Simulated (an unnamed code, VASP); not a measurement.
# SiO2: VASP beside the unnamed code, part 2 of 2

Wanted: the spread between two codes on one cell, functional and k mesh. The cell is taken from a series of runs on this material, whose earlier steps may have relaxed, scaled, displaced or heated it; both programs get it as it stands.

VASP 6.6.1 and the unnamed code.

So far: The structure; VASP: relaxation of cell and atoms, PBEsol.

## (3) the unnamed code: relaxation of cell and atoms, PBEsol

Level of this step: the unnamed code beside VASP: Kohn-Sham DFT, plane waves, PBEsol (unnamed code).

The unnamed code runs on its PAW soft_1 files.

The same cell, functional and mesh now go to the unnamed code.

input.yaml

```yaml
crystal:
  lattice:
    - [-2.8243851884, 2.8243851884, 5.6205521988]
    - [2.8243851884, -2.8243851884, 5.6205521988]
    - [2.8243851884, 2.8243851884, -5.6205521988]
  atoms:
    - { symbol: Si, position: [0.375, 0.9860925313, 0.1110925313] }
    - { symbol: Si, position: [0.7360925313, 0.125, 0.1110925313] }
    - { symbol: Si, position: [0.0139074687, 0.625, 0.8889074687] }
    - { symbol: Si, position: [0.875, 0.2639074687, 0.8889074687] }
    - { symbol: O, position: [0.7170254343, 0.2829745657, 0.0] }
    - { symbol: O, position: [0.2829745657, 0.7170254343, 0.0] }
    - { symbol: O, position: [0.8658107285, 0.3658107285, 0.5] }
    - { symbol: O, position: [0.8841892715, 0.8841892715, 0.0] }
    - { symbol: O, position: [0.1158107285, 0.1158107285, 0.0] }
    - { symbol: O, position: [0.0329745657, 0.5329745657, 0.0659491314] }
    - { symbol: O, position: [0.4670254343, 0.9670254343, 0.9340508686] }
    - { symbol: O, position: [0.6341892715, 0.1341892715, 0.5] }
kpoints:
  mp_grid: { grid: [6, 6, 6] }
hamiltonian:
  xc: pbesol
  pseudopotentials: { kind: paw, paw: { folder: soft_1 }, xc_functional: pbe }
scf:
  occupations: { method: fixed }
output:
  forces: true
  stress: true
  eigenvalues: true
basis:
  ecutwfc: 600.0
relax:
  adjacent_minimum: "off"
  f_tol: 0.001
  max_steps: 60
  cell: { stress_tol: 0.01 }
```

On the command line:

```console
$ dft run input.yaml --threads 4 --pin off --max-ram 16384MiB --backend cpu --events-out ev --progress --plain --runs-dir out
```

Numbers of over 12 decimals in the logs are rounded to 6 here.

The program printed:

```text
Engine: dft, aarch64-unknown-linux-gnu
Pseudopotentials: kind: paw
Pseudopotential: Si, paw, valence charge 4, recommended cutoff 420 eV (normal), soft_1/Si.paw
Pseudopotential: O, paw, valence charge 6, recommended cutoff 420 eV (normal), soft_1/O.paw
Functional definition: PBEsol
  exchange = pbesol_x
  correlation = pbesol_c
Crystal: 12 atoms, lattice volume = 179.344 Å³
Basis set: ecut = 600 eV, 5975 PW (Γ), exchange–correlation on 120×120×120 points (8 copies of the dense FFT grid, shifted against one another)
Bands: 44, of which v1, the nominal top of the filled ones, is band 32 counted from 1 (31 counted from 0)
Symmetry: 8 space group operations
Space group: I4122 (ITA 98), of the structure as read, at distance tolerance 5.6e-5 Å
k-points: 30 of 216 (time reversal used)
Non-local potential: Si, projectors of the file, l = 0: 2, l = 1: 2, l = 2: 1
Non-local potential: O, projectors of the file, l = 0: 2, l = 1: 2, l = 2: 1
PAW form: soft (Blöchl's): semilocal exchange-correlation on the pseudo side does not see the compensation charge
PAW frozen core: Si, regenerated for the run's functional, and the local potential with it (the file was generated under x = pbe(κ = 0.804, μ = 0.219515), c = pbe(β = 0.066725))
PAW frozen core: O, regenerated for the run's functional, and the local potential with it (the file was generated under x = pbe(κ = 0.804, μ = 0.219515), c = pbe(β = 0.066725))
PAW one-centre angular grid: Si, 110 points (default); XC on 64 Gauss nodes
PAW one-centre angular grid: O, 110 points (default); XC on 64 Gauss nodes
Initial density: superposition of atomic densities (chi_scale 0.1, normalization cell, long waves kept (reshape's long-wave potential 0.02 eV rms))
Initial wavefunctions: pseudopotential atomic-orbital guess
Functional: x = pbesol(κ = 0.804, μ = 0.123457), c = pbesol(β = 0.046)
SCF iter   1: F=—  HF=-6991.192142 eV  |F-HF|=—  |Δ(HF+E_count)|=         —  Δρ=1.15e-1  dr2=2.20e1  ethr=3.10e-3  ⟨swp⟩=5.0  Hψ=5382  notcnv=0  defer=283
preconditioner: auto → Resta (q_TF=auto, 2.298 Å⁻¹)  ε∞=2.6  [insulator: Δε(μ)=6.584 eV  Ē_g=17.465 eV  n_scr=36 (ndim 8)  ℏωp=22.2 eV  f_vac=0.161  ε∞_Penn≈2.6]
SCF iter   2: F=—  HF=-6985.098942 eV  |F-HF|=—  |Δ(HF+E_count)|=    6.09e0  Δρ=4.09e-2  dr2=1.32e0  ethr=3.10e-3  ⟨swp⟩=4.2  Hψ=3539  notcnv=0  defer=273
SCF iter   3: F=—  HF=-6984.908325 eV  |F-HF|=—  |Δ(HF+E_count)|=   1.91e-1  Δρ=1.95e-2  dr2=4.30e-1  ethr=2.06e-3  ⟨swp⟩=2.0  Hψ=1224  notcnv=0  defer=295
SCF iter   4: F=—  HF=-6984.884682 eV  |F-HF|=—  |Δ(HF+E_count)|=   2.36e-2  Δρ=2.25e-3  dr2=8.49e-3  ethr=6.72e-4  ⟨swp⟩=3.0  Hψ=2165  notcnv=0  defer=297
SCF iter   5: F=—  HF=-6984.895676 eV  |F-HF|=—  |Δ(HF+E_count)|=   1.10e-2  Δρ=2.26e-3  dr2=6.80e-3  ethr=1.33e-5  ⟨swp⟩=3.3  Hψ=2471  notcnv=0  defer=299
SCF iter   6: F=—  HF=-6984.895830 eV  |F-HF|=—  |Δ(HF+E_count)|=   1.54e-4  Δρ=3.65e-4  dr2=1.78e-4  ethr=1.06e-5  ⟨swp⟩=3.0  Hψ=2119  notcnv=0  defer=300
SCF iter   7: F=—  HF=-6984.896095 eV  |F-HF|=—  |Δ(HF+E_count)|=   2.65e-4  Δρ=7.00e-5  dr2=6.82e-6  ethr=2.78e-7  ⟨swp⟩=2.0  Hψ=2026  notcnv=0  defer=300
SCF iter   8: F=—  HF=-6984.896052 eV  |F-HF|=—  |Δ(HF+E_count)|=   4.28e-5  Δρ=1.24e-5  dr2=2.46e-7  ethr=1.07e-8  ⟨swp⟩=2.0  Hψ=2155  notcnv=0  defer=294
SCF iter   9: F=-6984.896053 eV  HF=-6984.896053 eV  |F-HF|=3.40e-8  |Δ(HF+E_count)|=   1.27e-6  Δρ=2.06e-6  dr2=8.41e-9  ethr=1.56e-10  ⟨swp⟩=17.0  Hψ=9109  notcnv=0
SCF 1 converged in 9 iterations: F = -6984.896053 eV  dr2 = 8.41e-9
  greatest PAW one-centre occupation: 0.860 electrons in one spin orbital (limit 2), on the O atom at site 10 (counted from 0), in its partial waves of l = 0
relax step   1: F+E_penalty+E_count = -6984.89605341 eV  Δ(F+E_penalty+E_count) = +0.000e0 eV  max|allowed force component| = 4.886e-3 eV/Å  Δτ_max = 0.0000 Å  P = +0.020 GPa  Ω = 179.344 Å³  (9 SCF iters, dr2 threshold 1.00e-7 eV, accepted)
[...]
relax step   2: F+E_penalty+E_count = -6984.89605826 eV  Δ(F+E_penalty+E_count) = -4.847e-6 eV  max|allowed force component| = 4.086e-3 eV/Å  Δτ_max = 0.0001 Å  P = +0.011 GPa  Ω = 179.344 Å³  energy of the carried Pulay correction = -9.840e-9 eV  (4 SCF iters, dr2 threshold 5.61e-9 eV, accepted)
[...]
relax step   3: F+E_penalty+E_count = -6984.89606790 eV  Δ(F+E_penalty+E_count) = -9.636e-6 eV  max|allowed force component| = 4.188e-4 eV/Å  Δτ_max = 0.0006 Å  P = +0.000 GPa  Ω = 179.321 Å³  energy of the carried Pulay correction = +2.791e-6 eV  (5 SCF iters, dr2 threshold 2.05e-9 eV, accepted)
[...]
relax step   4: F+E_penalty+E_count = -6984.89606211 eV  Δ(F+E_penalty+E_count) = +5.784e-6 eV  max|allowed force component| = 4.187e-4 eV/Å  Δτ_max = 0.0000 Å  P = +0.000 GPa  Ω = 179.321 Å³  stress off target by 1.35e-3 GPa  SCF on the basis re-selected at this cell (its energy is not comparable with the rows above)  (5 SCF iters)
basis re-selected at this cell: Δ(F+E_penalty+E_count) = +5.784e-6 eV, ΔP = -0.000 GPa vs the last step (what re-selecting the basis moved, of the pressure what is left beyond the Pulay correction that the steps carried, after the strain that the cell walked since its last selection, with what the two solves' SCF thresholds leave and, on support functions, any second-order correction that the steps lacked; it is no m [...]
SCF converged after 5 iterations
Free energy (F): -6984.896062 eV
Harris-Foulkes:  -6984.896062 eV  (|F-HF|=9.09e-13)
Internal energy: -6984.896062 eV  (E = F + TS)
E sigma→0 (E₀):  -6984.896062 eV
Fermi energy:    1.330128 eV
--- Per-component energies (eV) ---
  E_band       = -371.445912
  E_kinetic    = 1548.407002
  E_local      = -4763.506088  (includes V_loc(G=0)·N_el)
  E_nonlocal   = 510.196327
  E_hartree    = 1809.729930
  E_xc         = -792.676809
  E_vxc        = -921.455450  (∫ρ·V_xc dr)
  E_paw        = -3256.014149  (= ΣΔE_a)
  E_vpaw       = -364.549181  (= ΣTr[D̂ρ^β])
  E_aug_tail   = 0.001631  (compensation charges beyond the density's cutoff)
  E_ewald      = -2041.442453
  E_core_change = 0.408546  (= ΣΔE_core)
  E_smearing   = -0.000000  (= −TS)
  E_closure    = 0.000000  (closes the sum)
  Σ components = -6984.896062   (vs F -6984.896062, Δ=0.00e0)
--- Forces (eV/Å), atoms counted from 1 ---
  atom   1  Si     0.00019075     0.00000000    -0.00000000
  atom   2  Si    -0.00000000     0.00019075     0.00000000
  atom   3  Si    -0.00000000    -0.00019075     0.00000000
  atom   4  Si    -0.00019075     0.00000000     0.00000000
  atom   5  O      0.00011459    -0.00011459     0.00000000
  atom   6  O     -0.00011459     0.00011459     0.00000000
  atom   7  O     -0.00000000     0.00000000    -0.00041871
  atom   8  O     -0.00000000     0.00000000     0.00041871
  atom   9  O     -0.00000000    -0.00000000    -0.00041871
  atom  10  O      0.00011459     0.00011459     0.00000000
  atom  11  O     -0.00011459    -0.00011459     0.00000000
  atom  12  O     -0.00000000     0.00000000     0.00041871
  max |Σ_I F_I| component: 3.06e-18 eV/Å
--- Stress (GPa, compression-positive) ---
        0.000973       0.000000       0.000000
        0.000000       0.000973      -0.000000
        0.000000      -0.000000      -0.001352
  P = ⅓ Tr σ = 0.0002 GPa (0.002 kbar)
--- Band table (eV; the first three rows and the last of 30) ---
  k-point 0: bands = [... 28 lower, 0.6323, 0.6323, 1.0732, 1.3301, 6.2232, 8.5963, 8.6088, 10.1640, ... 8 higher]
  k-point 1: bands = [... 28 lower, 0.4896, 0.5560, 1.0454, 1.2552, 6.6492, 8.7889, 8.9304, 10.1433, ... 8 higher]
  k-point 2: bands = [... 28 lower, 0.2326, 0.7179, 0.7795, 1.2336, 7.6023, 9.2235, 9.7305, 10.0920, ... 8 higher]
  k-point 29: bands = [... 28 lower, 0.4946, 0.8064, 0.8261, 0.8261, 7.8381, 7.8381, 9.1811, 9.1811, ... 8 higher]
--- Relaxed structure (3 steps of the walk, 3 accepted, 1 SCFs on fresh bases) ---
  F+E_penalty+E_count = -6984.89606211 eV   max|allowed force component| = 4.187e-4 eV/Å   (the final SCF, on the basis selected at the relaxed cell)
  cell:  # Å, volume = 179.3207 Å³
    - [-2.823980, 2.823980, 5.621435]
    - [2.823980, -2.823980, 5.621435]
    - [2.823980, 2.823980, -5.621435]
  atoms:
    - { symbol: Si, position: [0.375000, 0.986033, 0.111033] }
    - { symbol: Si, position: [0.736033, 0.125000, 0.111033] }
    - { symbol: Si, position: [0.013967, 0.625, 0.888967] }
    - { symbol: Si, position: [0.875, 0.263967, 0.888967] }
    - { symbol: O, position: [0.716963, 0.283037, 0.0] }
    - { symbol: O, position: [0.283037, 0.716963, 0.0] }
    - { symbol: O, position: [0.865746, 0.365746, 0.5] }
    - { symbol: O, position: [0.884254, 0.884254, 0] }
    - { symbol: O, position: [0.115746, 0.115746, 0] }
    - { symbol: O, position: [0.033037, 0.533037, 0.066074] }
    - { symbol: O, position: [0.466963, 0.966963, 0.933926] }
    - { symbol: O, position: [0.634254, 0.134254, 0.500000] }
```

The job ended after 41 s (4 threads of Arm Neoverse V2, shared host; peak memory 0.81 GiB).

## (4) Comparison

Known differences besides the potentials themselves: fixed occupations in the unnamed code, narrow Gaussian smearing in VASP; the unnamed code makes its cores anew for this functional, VASP keeps those of its PBE data sets; the unnamed code adds a Pulay correction to the stress that steers its cell, VASP none. Total energies have different zeros and are not compared.

Both answers:

```
                                         quantity  unnamed   VASP  difference
                                      volume (Å³)  179.32  179.16     +0.09 %
edge a after relaxation, in the typed setting (Å)   6.896   6.899     -0.05 %
```

## (5) Results

* difference in volume (relaxation of cell and atoms, PBEsol): 0.090 %

The difference in volume is 0.090 % (relaxation of cell and atoms, PBEsol), within the 1.2 % picked in this series as the mark of a large difference, as far as the stopping tolerances let one tell. 1 further pair of this series is not shown here. How closely two codes agree says nothing of how well the functional describes the real material.

[Lines on the potential files, build, host, timing and source positions are cut from VASP's logs without a mark.]

[Logs are printed without paths, hosts, clocks, repeated set-up lines and the standing remarks that a program may print on its own settings, such as how far it seeks lower states.]

[Hosts, paths, dates, database ids (printed as entryN), source tags and the programs' standing remarks are cut or masked in the printed files.]

[VASP runs that did not converge can be left out without a line of their own.]
